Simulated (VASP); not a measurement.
# K2TaNbO6 (P4/mmm) in VASP: single point with r2SCAN

Aim: the single point of K2TaNbO6 with r2SCAN.

Everything below comes from runs of VASP 6.6.1. Logs are shortened: lines on timing, memory, paths and dates and some standing lists are left out, and cuts for length are marked.

### Step 1. The cell of the first run

The structure is tetragonal, space group P4/mmm (No. 123). The conventional cell has a = 3.995 Å, b = 3.995 Å, c = 7.987 Å, α = 90.00°, β = 90.00°, γ = 90.00°. K (site symmetry 4mm) has 12 O at 2.82 to 2.83 Å and 4 Nb at 3.46 Å and 4 Ta at 3.46 Å within 3.7 Å. Ta (site symmetry 4/mmm) has 6 O at 2.00 Å within 2.6 Å. Nb (site symmetry 4/mmm) has 6 O at 2.00 Å within 2.6 Å. Within 2.6 Å of O (site symmetry 4mm) lie 1 Ta at 2.00 Å and 1 Nb at 2.00 Å. O (site symmetry mmm) has 2 Ta at 2.00 Å within 2.6 Å. Within 2.6 Å of O (site symmetry mmm) lie 2 Nb at 2.00 Å.

### Step 2. Single point, r2SCAN

The input, POSCAR:

```
K2TaNbO6
1.0
    3.9952274641      0.0000000000      0.0000000000
    0.0000000000      3.9952274641      0.0000000000
    0.0000000000      0.0000000000      7.9873871386
K Ta Nb O
2 1 1 6
Direct
    0.5000000000      0.5000000000      0.2509114415
    0.5000000000      0.5000000000      0.7490885585
    0.0000000000      0.0000000000      0.0000000000
    0.0000000000      0.0000000000      0.5000000000
    0.0000000000      0.0000000000      0.2499517427
    0.0000000000      0.0000000000      0.7500482573
    0.0000000000      0.5000000000      0.0000000000
    0.5000000000      0.0000000000      0.0000000000
    0.0000000000      0.5000000000      0.5000000000
    0.5000000000      0.0000000000      0.5000000000
```

The input, INCAR.step1:

```
SYSTEM = K2TaNbO6
PREC = Accurate ; ENCUT = 660
ISMEAR = -1 ; SIGMA = 0.02
LREAL = .False. ; LASPH = .True.
NELM = 120 ; NBANDS = 50
GGA = PE ; ALGO = Normal
EDIFF = 1E-5 ; LWAVE = .True.
LCHARG = .False. ; GGA_COMPAT = .False.
```

The input, INCAR.step2:

```
SYSTEM = K2TaNbO6
PREC = Accurate ; ENCUT = 660
EDIFF = 1E-6 ; ISMEAR = -1
SIGMA = 0.02 ; LREAL = .False.
LASPH = .True. ; NELM = 120
ALGO = Normal ; ISIF = 2
LWAVE = .False. ; LCHARG = .False.
METAGGA = R2SCAN ; LMIXTAU = .True.
NBANDS = 50 ; ISTART = 1
GGA_COMPAT = .False.
```

The input, KPOINTS:

```
Automatic mesh
0
Gamma
  6 6 3
  0 0 0
```

Potentials or basis: VASP PAW PBE potentials, release 64 (K_sv, Ta_pv, Nb_sv, O).

Launch:

```sh
$ cat potpaw_PBE.64/K_sv/POTCAR potpaw_PBE.64/Ta_pv/POTCAR potpaw_PBE.64/Nb_sv/POTCAR potpaw_PBE.64/O/POTCAR > POTCAR
$ cp INCAR.step1 INCAR
$ mpirun -np 1 vasp_std > vasp.out
$ cp INCAR.step2 INCAR
$ mpirun -np 1 vasp_std > vasp.out
```

OUTCAR:

```text
SYSTEM = K2TaNbO6
   PREC = Accurate
   ENCUT = 660
   EDIFF = 1E-6
   ISMEAR = -1
   LREAL = .False.
   LASPH = .True.
   NELM = 120
   ISIF = 2
   METAGGA = R2SCAN
   ISTART = 1

 ion  position               nearest neighbor table
   1  0.500  0.500  0.251-   9 2.82  10 2.82  10 2.82   9 2.82   5 2.83   5 2.83   5 2.83   5 2.83
                             7 2.83   7 2.83   8 2.83   8 2.83   3 3.46   3 3.46   3 3.46   3 3.46
   2  0.500  0.500  0.749-   9 2.82  10 2.82  10 2.82   9 2.82   6 2.83   6 2.83   6 2.83   6 2.83
                             7 2.83   7 2.83   8 2.83   8 2.83   3 3.46   3 3.46   3 3.46   3 3.46
   3  0.000  0.000  0.000-   5 2.00   6 2.00   7 2.00   8 2.00   7 2.00   8 2.00   1 3.46   2 3.46
                             1 3.46   1 3.46   2 3.46   2 3.46   1 3.46   2 3.46
   4  0.000  0.000  0.500-   5 2.00   6 2.00   9 2.00  10 2.00   9 2.00  10 2.00
   5  0.000  0.000  0.250-   3 2.00   4 2.00   1 2.83   1 2.83   1 2.83   1 2.83
   6  0.000  0.000  0.750-   3 2.00   4 2.00   2 2.83   2 2.83   2 2.83   2 2.83
   7  0.000  0.500  0.000-   3 2.00   3 2.00   1 2.83   2 2.83   1 2.83   2 2.83
   8  0.500  0.000  0.000-   3 2.00   3 2.00   1 2.83   1 2.83   2 2.83   2 2.83
   9  0.000  0.500  0.500-   4 2.00   4 2.00   1 2.82   2 2.82   1 2.82   2 2.82
  10  0.500  0.000  0.500-   4 2.00   4 2.00   1 2.82   1 2.82   2 2.82   2 2.82

  LATTYP: Found a simple tetragonal cell.
 ALAT       =     3.9952274641
 C/A-ratio  =     1.9992321364

  Lattice vectors:

 A1 = (   3.9952274641,   0.0000000000,   0.0000000000)
 A2 = (   0.0000000000,   3.9952274641,   0.0000000000)
 A3 = (   0.0000000000,   0.0000000000,   7.9873871386)

Analysis of symmetry for initial positions (statically):
=====================================================================
 Subroutine PRICEL returns:
 Original cell was already a primitive cell.

 Routine SETGRP: Setting up the symmetry group for a
 simple tetragonal supercell.

 Subroutine GETGRP returns: Found 16 space group operations
 (whereof 16 operations were pure point group operations)
 out of a pool of 16 trial point group operations.

The static configuration has the point symmetry D_4h.

Analysis of symmetry for dynamics (positions and initial velocities):
=====================================================================
 Subroutine PRICEL returns:
 Original cell was already a primitive cell.

 Routine SETGRP: Setting up the symmetry group for a
 simple tetragonal supercell.

 Subroutine GETGRP returns: Found 16 space group operations
 (whereof 16 operations were pure point group operations)
 out of a pool of 16 trial point group operations.

The dynamic configuration has the point symmetry D_4h.

 Subroutine INISYM returns: Found 16 space group operations
 (whereof 16 operations are pure point group operations),
 and found     1 'primitive' translations

----------------------------------------------------------------------------------------

                                     Primitive cell

  volume of cell :     127.4934

  direct lattice vectors                    reciprocal lattice vectors
     3.995227464  0.000000000  0.000000000     0.250298640  0.000000000  0.000000000
     0.000000000  3.995227464  0.000000000     0.000000000  0.250298640  0.000000000
     0.000000000  0.000000000  7.987387139     0.000000000  0.000000000  0.125197387

  length of vectors
     3.995227464  3.995227464  7.987387139     0.250298640  0.250298640  0.125197387

  position of ions in fractional coordinates (direct lattice)
     0.500000000  0.500000000  0.250911442
     0.500000000  0.500000000  0.749088558
     0.000000000  0.000000000  0.000000000
     0.000000000  0.000000000  0.500000000
     0.000000000  0.000000000  0.249951743
     0.000000000  0.000000000  0.750048257
     0.000000000  0.500000000  0.000000000
     0.500000000  0.000000000  0.000000000
     0.000000000  0.500000000  0.500000000
     0.500000000  0.000000000  0.500000000

  ion indices of the primitive-cell ions
   primitive index   ion index
                 1           1
                 2           2
                 3           3
                 4           4
                 5           5
                 6           6
                 7           7
                 8           8
                 9           9
                10          10

----------------------------------------------------------------------------------------

 KPOINTS: Automatic mesh

Automatic generation of k-mesh.
 Grid dimensions read from file:
 generate k-points for:    6    6    3

 Generating k-lattice:

  Cartesian coordinates                     Fractional coordinates (reciprocal lattice)
     0.041716440  0.000000000  0.000000000     0.166666667  0.000000000  0.000000000
     0.000000000  0.041716440  0.000000000     0.000000000  0.166666667  0.000000000
     0.000000000  0.000000000  0.041732462     0.000000000  0.000000000  0.333333333

  Length of vectors
     0.041716440  0.041716440  0.041732462

  Shift w.r.t. Gamma in fractional coordinates (k-lattice)
     0.000000000  0.000000000  0.000000000

 Subroutine IBZKPT returns following result:
 ===========================================

 Found     20 irreducible k-points:

 Following reciprocal coordinates:
            Coordinates               Weight
  0.000000  0.000000  0.000000      1.000000
  0.166667  0.000000  0.000000      4.000000
  0.333333  0.000000  0.000000      4.000000
  0.500000  0.000000  0.000000      2.000000
  0.166667  0.166667  0.000000      4.000000
  0.333333  0.166667  0.000000      8.000000
[... 12 lines left out ...]
  0.500000  0.333333  0.333333      8.000000
  0.500000  0.500000  0.333333      2.000000
   k-points           NKPTS =     20   k-points in BZ     NKDIM =     20   number of bands    NBANDS=     50
   number of dos      NEDOS =    301   number of ions     NIONS =     10
   total plane-waves  NPLWV =  90720
   dimension x,y,z NGX =    36 NGY =   36 NGZ =   70
   dimension x,y,z NGXF=    72 NGYF=   72 NGZF=  140
   ions per type =               2   1   1   6
   NGX,Y,Z   is equivalent  to a cutoff of  14.98, 14.98, 14.57 a.u.
   NGXF,Y,Z  is equivalent  to a cutoff of  29.96, 29.96, 29.14 a.u.
 SYSTEM =  K2TaNbO6
   PREC   = accura    normal or accurate (medium, high low for compatibility)
   ISTART =      1    job   : 0-new  1-cont  2-samecut
   ICHARG =      0    charge: 1-file 2-atom 10-const
   ISPIN  =      1    spin polarized calculation?
   LNONCOLLINEAR =      F non collinear calculations
   LSORBIT =      F    spin-orbit coupling
   LASPH  =      T    aspherical Exc in radial PAW
   ENCUT  =  660.0 eV  48.51 Ry    6.96 a.u.   8.37  8.37 16.73*2*pi/ulx,y,z
   NELM   =    120;   NELMIN=  2; NELMDL=  0     # of ELM steps
   EDIFF  = 0.1E-05   stopping-criterion for ELM
   LREAL  =      F    real-space projection
   EDIFFG = 0.1E-04   stopping-criterion for IOM
   NSW    =      0    number of steps for IOM
   IBRION =     -1    ionic relax: 0-MD 1-quasi-New 2-CG
   NFREE  =      0    steps in history (QN), initial steepest desc. (CG)
   ISIF   =      2    stress and relaxation
   ISYM   =      2    0-nonsym 1-usesym 2-fastsym
   POTIM  = 0.5000    time-step for ionic-motion
   TEBEG  =    0.0;   TEEND  =   0.0 temperature during run
   PSTRESS=    0.0 pullay stress
   NELECT =      78.0000    total number of electrons
   NUPDOWN=      -1.0000    fix difference up-down
   EMIN   =  10.00;   EMAX   =-10.00  energy-range for DOS
   EFERMI =   0.00;   METHOD = LEGACY
   ISMEAR =    -1;   SIGMA  =   0.02  broadening in eV -4-tet -1-fermi 0-gaus
   EFERMI_NEDOS =   21; number of points for ismear=-14 and -15
   IALGO  =     38    algorithm
   IMIX   =      4    mixing-type and parameters
     AMIX     =   0.40;   BMIX     =  1.00
     AMIX_MAG =   1.60;   BMIX_MAG =  1.00
  volume/ion in A,a.u.               =      12.75        86.04
  Fermi-wavevector in a.u.,A,eV,Ry     =   1.389773  2.626290 26.279220  1.931468
  Thomas-Fermi vector in A             =   2.513771
   LORBIT       =      0    0 simple, 1 ext, 2 COOP (PROOUT), +10 PAW based schemes
   METAGGA = R2SCAN    functional components
   LHFCALC =     F    Hartree Fock is set to
   AEXX    =    0.0000 exact exchange contribution
   IVDW    =     0    specifies the selected vdW correction
   LEPSILON=     F    determine dielectric tensor
   LRPA    =     F    only Hartree local field effects (RPA)
 non-spin polarized calculation
  energy-cutoff  :      660.00
  volume of cell :      127.49
 maximum number of plane-waves:      4935
 NGX is ok and might be reduce to    36
   NGX = 17   NGY = 17   NGZ = 33

 number of electron      78.0000003 magnetization

 Free energy of the ion-electron system (eV)
  ---------------------------------------------------
  ext. energy  EPLUGINS =         0.00000000
  ---------------------------------------------------
  free energy    TOTEN  =      -149.93943812 eV

  energy without entropy =     -149.93943812  energy(sigma->0) =     -149.93943812

 E-fermi :   2.7252     XC(G=0): -11.5109

 val. band max:        2.1923120997   @ k =   0.5000   0.5000   0.0000
 cond. band min:       4.1725277599   @ k =   0.0000   0.0000   0.0000
 fundamental gap:      1.9802156602
 Fermi energy:         2.7252196602

 k-point     1 :       0.0000    0.0000    0.0000
  band No.  band energies     occupation
      1     -54.4975      2.00000
      2     -33.1605      2.00000
      3     -33.1055      2.00000
      4     -33.1055      2.00000
      5     -29.8869      2.00000
      6     -29.8069      2.00000
[... 42 lines left out ...]
     49       9.6617      0.00000
     50      10.8253      0.00000

 k-point     2 :       0.1667    0.0000    0.0000
  band No.  band energies     occupation
      1     -54.4968      2.00000
      2     -33.1595      2.00000
      3     -33.1302      2.00000
      4     -33.1047      2.00000
      5     -29.8852      2.00000
      6     -29.8474      2.00000
[... 946 lines left out ...]
 k-point    20 :       0.5000    0.5000    0.3333
  band No.  band energies     occupation
      1     -54.4920      2.00000
      2     -33.1990      2.00000
      3     -33.1990      2.00000
      4     -33.1524      2.00000
      5     -29.9586      2.00000
      6     -29.9586      2.00000
[... 42 lines left out ...]
     49      12.3923      0.00000
     50      12.7068      0.00000

------------------------ aborting loop because EDIFF is reached ----------------------------------------

  FORCE on cell =-STRESS in cart. coord.  units (eV):
  Direction    XX          YY          ZZ          XY          YZ          ZX
  --------------------------------------------------------------------------------------
  -------------------------------------------------------------------------------------
  Total       -0.0468969     -0.0468969      0.0954259      0.0000000      0.0000000      0.0000000
  in kB       -0.5893414     -0.5893414      1.1991935      0.0000000      0.0000000      0.0000000
  external PRESSURE =       0.0068369 kB  Pullay stress =       0.0000000 kB

 VOLUME and BASIS-vectors are now :
 -----------------------------------------------------------------------------
  energy-cutoff  :      660.00
  volume of cell :      127.49
      direct lattice vectors                 reciprocal lattice vectors
     3.995227464  0.000000000  0.000000000     0.250298640  0.000000000  0.000000000
     0.000000000  3.995227464  0.000000000     0.000000000  0.250298640  0.000000000
     0.000000000  0.000000000  7.987387139     0.000000000  0.000000000  0.125197387

 POSITION                                       TOTAL-FORCE (eV/Angst)
 -----------------------------------------------------------------------------------
      1.99761      1.99761      2.00413        -0.000000      0.000000      0.001857
      1.99761      1.99761      5.98326         0.000000     -0.000000     -0.001857
      0.00000      0.00000      0.00000         0.000000     -0.000000      0.000000
      0.00000      0.00000      3.99369         0.000000     -0.000000      0.000000
      0.00000      0.00000      1.99646         0.000000      0.000000      0.044725
      0.00000      0.00000      5.99093         0.000000      0.000000     -0.044725
      0.00000      1.99761      0.00000         0.000000     -0.000000      0.000000
      1.99761      0.00000      0.00000         0.000000     -0.000000      0.000000
      0.00000      1.99761      3.99369         0.000000     -0.000000      0.000000
      1.99761      0.00000      3.99369         0.000000     -0.000000      0.000000
 -----------------------------------------------------------------------------------
    total drift:                                0.000000     -0.000000      0.000000

  FREE ENERGIE OF THE ION-ELECTRON SYSTEM (eV)
  ---------------------------------------------------
  free  energy   TOTEN  =      -149.9394381243 eV

  energy  without entropy=     -149.9394381243  energy(sigma->0) =     -149.93943812
```

Wall time 22 min (1 thread of Oxide Virtual Turin-like, shared host); peak memory 0.4 GiB.

Results:

```yaml
Free_energy: -149.9394 eV
Pressure: 0.0 GPa
Largest_force: 0.045 eV/Å
Band_gap_on_the_k_mesh: 1.98 eV (least direct gap 2.38 eV)
```

Forces on the atoms (eV/Å):
```
K    0.000  0.000  0.002
K    0.000  0.000 -0.002
Ta   0.000  0.000  0.000
Nb   0.000  0.000  0.000
O    0.000  0.000  0.045
O    0.000  0.000 -0.045
O    0.000  0.000  0.000
O    0.000  0.000  0.000
O    0.000  0.000  0.000
O    0.000  0.000  0.000
```

Caveat: the PAW data sets were made with another functional, which shifts forces and pressure a little; spin-orbit coupling is left out, which moves the levels of the heavy elements. A k mesh can miss the band edges.
